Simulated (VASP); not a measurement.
# Ta2O5 (C2) in VASP: single point with PBEsol

Aim: the single point of Ta2O5 with PBEsol.

Everything below comes from runs of VASP 6.6.1. Logs are shortened: lines on timing, memory, paths and dates and some standing lists are left out, and cuts for length are marked.

**1. The cell of the first run**

The structure is monoclinic, space group C2 (No. 5). Conventional cell: a = 5.924 Å, b = 5.076 Å, c = 5.749 Å, α = 90.00°, β = 117.45°, γ = 90.00°. Within 2.5 Å of Ta (site symmetry 1) lie 7 O at 1.90 to 2.31 Å. O (site symmetry 1) has 3 Ta at 1.93 to 2.28 Å and 5 O at 2.26 to 2.49 Å within 2.6 Å. Within 2.7 Å of O (site symmetry 1) lie 2 Ta at 1.90 to 1.98 Å and 6 O at 2.37 to 2.65 Å. O (site symmetry 2) has 4 Ta at 2.15 to 2.31 Å and 6 O at 2.30 to 2.56 Å within 2.8 Å.

**2. Single point, PBEsol**

File INCAR:

```
SYSTEM = Ta2O5
ALGO = Normal ; EDIFF = 1E-6
ENCUT = 700 ; GGA = PS
GGA_COMPAT = .False. ; ISIF = 2
ISMEAR = 0 ; LASPH = .True.
LCHARG = .False. ; LREAL = .False.
LWAVE = .False. ; NBANDS = 37
NELM = 120 ; PREC = Accurate
SIGMA = 0.02
```

File KPOINTS:

```
k-points
0
Gamma
  8 8 6
  0 0 0
```

File POSCAR:

```
Ta2O5
1.0
    2.9621467559     -2.5380406594      0.0166874682
    2.9621467559      2.5380406594      0.0166874682
   -2.6788125954      0.0000000000      5.0872750641
Ta O
2 5
Direct
    0.2312115468      0.1509661098      0.2922341406
    0.8490338902      0.7687884532      0.7077658594
    0.6331897694      0.2241584648      0.6514832749
    0.2412721201      0.1119475761      0.9563142977
    0.2723977143      0.7276022857      0.5000000000
    0.8880524239      0.7587278799      0.0436857023
    0.7758415352      0.3668102306      0.3485167251
```

Potentials or basis: VASP PAW PBE potentials, release 64 (Ta_sv_GW, O).

On the command line:

```bash
cat potpaw_PBE.64/Ta_sv_GW/POTCAR potpaw_PBE.64/O/POTCAR > POTCAR
mpirun -np 1 vasp_std > vasp.out
```

OUTCAR:

```text
SYSTEM = Ta2O5
   EDIFF = 1E-6
   ENCUT = 700
   GGA = PS
   ISIF = 2
   ISMEAR = 0
   LASPH = .True.
   LREAL = .False.
   NELM = 120
   PREC = Accurate

 ion  position               nearest neighbor table
   1  0.231  0.151  0.292-   4 1.90   7 1.93   6 1.98   3 2.06   5 2.15   7 2.28   5 2.31   2 3.07

   2  0.849  0.769  0.708-   6 1.90   3 1.93   4 1.98   7 2.06   5 2.15   3 2.28   5 2.31   1 3.07

   3  0.633  0.224  0.651-   2 1.93   1 2.06   2 2.28
   4  0.241  0.112  0.956-   1 1.90   2 1.98
   5  0.272  0.728  0.500-   2 2.15   1 2.15   2 2.31   1 2.31
   6  0.888  0.759  0.044-   2 1.90   1 1.98
   7  0.776  0.367  0.349-   1 1.93   2 2.06   1 2.28

  LATTYP: Found a base centered monoclinic cell.
 ALAT       =     5.9243875211
 B/A-ratio  =     0.8568111557
 C/A-ratio  =     0.9704749920
 COS(beta)  =    -0.4609313626

  Lattice vectors:

 A1 = (   2.9621467559,  -2.5380406594,   0.0166874682)
 A2 = (   2.9621467559,   2.5380406594,   0.0166874682)
 A3 = (  -2.6788125954,   0.0000000000,   5.0872750641)

Analysis of symmetry for initial positions (statically):
=====================================================================
 Subroutine PRICEL returns:
 Original cell was already a primitive cell.

 Routine SETGRP: Setting up the symmetry group for a
 base centered monoclinic supercell.

 Subroutine GETGRP returns: Found  2 space group operations
 (whereof  2 operations were pure point group operations)
 out of a pool of  4 trial point group operations.

The static configuration has the point symmetry C_2 .

Analysis of symmetry for dynamics (positions and initial velocities):
=====================================================================
 Subroutine PRICEL returns:
 Original cell was already a primitive cell.

 Routine SETGRP: Setting up the symmetry group for a
 base centered monoclinic supercell.

 Subroutine GETGRP returns: Found  2 space group operations
 (whereof  2 operations were pure point group operations)
 out of a pool of  4 trial point group operations.

The dynamic configuration has the point symmetry C_2 .

 Subroutine INISYM returns: Found  2 space group operations
 (whereof  2 operations are pure point group operations),
 and found     1 'primitive' translations

----------------------------------------------------------------------------------------
[... 106 lines left out ...]
   NSW    =      0    number of steps for IOM
   IBRION =     -1    ionic relax: 0-MD 1-quasi-New 2-CG
   NFREE  =      0    steps in history (QN), initial steepest desc. (CG)
   ISIF   =      2    stress and relaxation
   ISYM   =      2    0-nonsym 1-usesym 2-fastsym
   POTIM  = 0.5000    time-step for ionic-motion
   TEBEG  =    0.0;   TEEND  =   0.0 temperature during run
   PSTRESS=    0.0 pullay stress
   NELECT =      56.0000    total number of electrons
   NUPDOWN=      -1.0000    fix difference up-down
   EMIN   =  10.00;   EMAX   =-10.00  energy-range for DOS
   EFERMI =   0.00;   METHOD = LEGACY
   ISMEAR =     0;   SIGMA  =   0.02  broadening in eV -4-tet -1-fermi 0-gaus
   EFERMI_NEDOS =   21; number of points for ismear=-14 and -15
   IALGO  =     38    algorithm
   IMIX   =      4    mixing-type and parameters
     AMIX     =   0.40;   BMIX     =  1.00
     AMIX_MAG =   1.60;   BMIX_MAG =  1.00
  volume/ion in A,a.u.               =      10.96        73.96
  Fermi-wavevector in a.u.,A,eV,Ry     =   1.474015  2.785485 29.561655  2.172720
  Thomas-Fermi vector in A             =   2.588838
   LORBIT       =      0    0 simple, 1 ext, 2 COOP (PROOUT), +10 PAW based schemes
   GGA     = PS    functional components
   LHFCALC =     F    Hartree Fock is set to
   AEXX    =    0.0000 exact exchange contribution
   IVDW    =     0    specifies the selected vdW correction
   LEPSILON=     F    determine dielectric tensor
   LRPA    =     F    only Hartree local field effects (RPA)
 non-spin polarized calculation
 Gauss-broadening in eV      SIGMA  =   0.02
  energy-cutoff  :      700.00
  volume of cell :       76.72
 maximum number of plane-waves:      3247
 NGX is ok and might be reduce to    36
   NGX = 17   NGY = 17   NGZ = 25

 number of electron      55.9999999 magnetization

 Free energy of the ion-electron system (eV)
  ---------------------------------------------------
  ext. energy  EPLUGINS =         0.00000000
  ---------------------------------------------------
  free energy    TOTEN  =       -73.81371587 eV

  energy without entropy =      -73.81371587  energy(sigma->0) =      -73.81371587

 E-fermi :   5.7473     XC(G=0): -11.9916

 val. band max:        5.6375909599   @ k =   0.0000   0.0000   0.0000
 cond. band min:       8.0281458344   @ k =   0.5000   0.0000   0.0000
 fundamental gap:      2.3905548745
 Fermi energy:         5.7473462521

 k-point     1 :       0.0000    0.0000    0.0000
  band No.  band energies     occupation
      1     -62.4298      2.00000
      2     -62.4044      2.00000
      3     -29.2284      2.00000
      4     -29.0396      2.00000
      5     -28.9021      2.00000
      6     -28.8646      2.00000
[... 949 lines left out ...]
     36      12.3338      0.00000
     37      12.9849      0.00000

 [... further k-points ...]

------------------------ aborting loop because EDIFF is reached ----------------------------------------

  FORCE on cell =-STRESS in cart. coord.  units (eV):
  Direction    XX          YY          ZZ          XY          YZ          ZX
  --------------------------------------------------------------------------------------
  -------------------------------------------------------------------------------------
  Total       -0.0093066     -0.0285713      0.3092036      0.0000000      0.0000000      0.0074584
  in kB       -0.1943540     -0.5966698      6.4572601      0.0000000      0.0000000      0.1557587
  external PRESSURE =       1.8887455 kB  Pullay stress =       0.0000000 kB

 VOLUME and BASIS-vectors are now :
 -----------------------------------------------------------------------------
  energy-cutoff  :      700.00
  volume of cell :       76.72
      direct lattice vectors                 reciprocal lattice vectors
     2.962146756 -2.538040659  0.016687468     0.168297248 -0.197002360  0.088620486
     2.962146756  2.538040659  0.016687468     0.168297248  0.197002360  0.088620486
    -2.678812595  0.000000000  5.087275064    -0.001104110  0.000000000  0.195987495

 POSITION                                       TOTAL-FORCE (eV/Angst)
 -----------------------------------------------------------------------------------
      0.34923     -0.20367      1.49305         0.017186     -0.034880      0.083707
      2.89626     -0.20367      3.62760        -0.017186     -0.034880     -0.083707
      0.79439     -1.03814      3.32858         0.031873      0.034361      0.002934
     -1.51550     -0.32823      4.87093         0.063104     -0.005863     -0.052444
      1.62274      1.15533      2.56033         0.000000      0.012765     -0.000000
      4.76098     -0.32823      0.24972        -0.063104     -0.005863      0.052444
      2.45109     -1.03814      1.79207        -0.031873      0.034361     -0.002934
 -----------------------------------------------------------------------------------
    total drift:                                0.000000     -0.000399     -0.000000

  FREE ENERGIE OF THE ION-ELECTRON SYSTEM (eV)
  ---------------------------------------------------
  free  energy   TOTEN  =       -73.8137158720 eV

  energy  without entropy=      -73.8137158720  energy(sigma->0) =      -73.81371587
```

OSZICAR:

```text
N       E                     dE             d eps       ncg     rms          rms(c)
DAV:   1     0.543015704609E+03    0.54302E+03   -0.40559E+04  8444   0.192E+03
[... 11 lines left out ...]
DAV:  13    -0.738188678529E+02   -0.50251E-02   -0.48828E-02  9532   0.118E+00    0.240E+01
DAV:  14    -0.738139601464E+02    0.49077E-02   -0.11434E-02  9487   0.692E-01    0.462E+00
DAV:  15    -0.738138692893E+02    0.90857E-04   -0.57961E-03  9959   0.428E-01    0.384E+00
DAV:  16    -0.738137598879E+02    0.10940E-03   -0.25115E-04  9734   0.107E-01    0.239E+00
DAV:  17    -0.738137143774E+02    0.45510E-04   -0.23731E-04  9869   0.885E-02    0.143E-01
DAV:  18    -0.738137161037E+02   -0.17262E-05   -0.10762E-05 11008   0.203E-02    0.273E-01
DAV:  19    -0.738137158720E+02    0.23162E-06   -0.74455E-07  5931   0.582E-03
   1 F= -.73813716E+02 E0= -.73813716E+02  d E =-.244964E-17
```

stdout:

```text
POSCAR found type information on POSCAR TaO
 POSCAR found :  2 types and       7 ions
 scaLAPACK will be used
 -----------------------------------------------------------------------------
|                                                                             |
|                                                                             |
|     You enforced a specific xc type in the INCAR file but a different       |
|     I HOPE YOU KNOW WHAT YOU ARE DOING!                                     |
|                                                                             |
 -----------------------------------------------------------------------------

 LDA part: xc-table for (Slater+PW92), standard interpolation
 POSCAR, INCAR and KPOINTS ok, starting setup
 FFT: planning ... GRIDC
 FFT: planning ... GRID_SOFT
 FFT: planning ... GRID
 WAVECAR not read
 entering main loop
```

It took 11 min on 1 thread of AMD EPYC 7R43 (Zen 3), shared host; peak memory 0.48 GiB.

Results:

```yaml
Free_energy: -73.8137 eV
Pressure: 0.2 GPa
Largest_force: 0.092 eV/Å
Band_gap_on_the_k_mesh: 2.39 eV (least direct gap 2.88 eV)
```

Forces in eV/Å, atoms in the order of the input:
```
Ta   0.017 -0.035  0.084
Ta  -0.017 -0.035 -0.084
O    0.032  0.034  0.003
O    0.063 -0.006 -0.052
O    0.000  0.013  0.000
O   -0.063 -0.006  0.052
O   -0.032  0.034 -0.003
```

Levels at points of the mesh, in eV from the valence-band top:
| k point | band 25 | band 26 | band 27 | band 28 | band 29 | band 30 | band 31 | band 32 |
| --- | --- | --- | --- | --- | --- | --- | --- | --- |
| (0.00, 0.00, 0.00) | -1.81 | -1.47 | -1.01 | 0.00 | 3.49 | 3.86 | 4.11 | 4.48 |
| (0.50, 0.00, 0.00) | -1.58 | -0.91 | -0.75 | -0.58 | 2.39 | 3.84 | 4.24 | 4.67 |
| (0.50, 0.50, 0.00) | -1.40 | -1.04 | -0.25 | -0.13 | 2.85 | 3.04 | 4.02 | 4.80 |
| (0.00, 0.00, 0.50) | -1.89 | -1.15 | -0.82 | -0.70 | 4.03 | 4.07 | 4.17 | 4.83 |
| (0.50, 0.00, 0.50) | -1.62 | -1.23 | -1.07 | -0.50 | 3.33 | 3.74 | 4.24 | 4.82 |
| (0.50, 0.50, 0.50) | -1.77 | -0.88 | -0.58 | -0.04 | 2.84 | 3.37 | 3.63 | 4.48 |

Caveat: the PAW data sets were made with another functional, which shifts forces and pressure a little; spin-orbit coupling is left out, which moves the levels of the heavy elements.
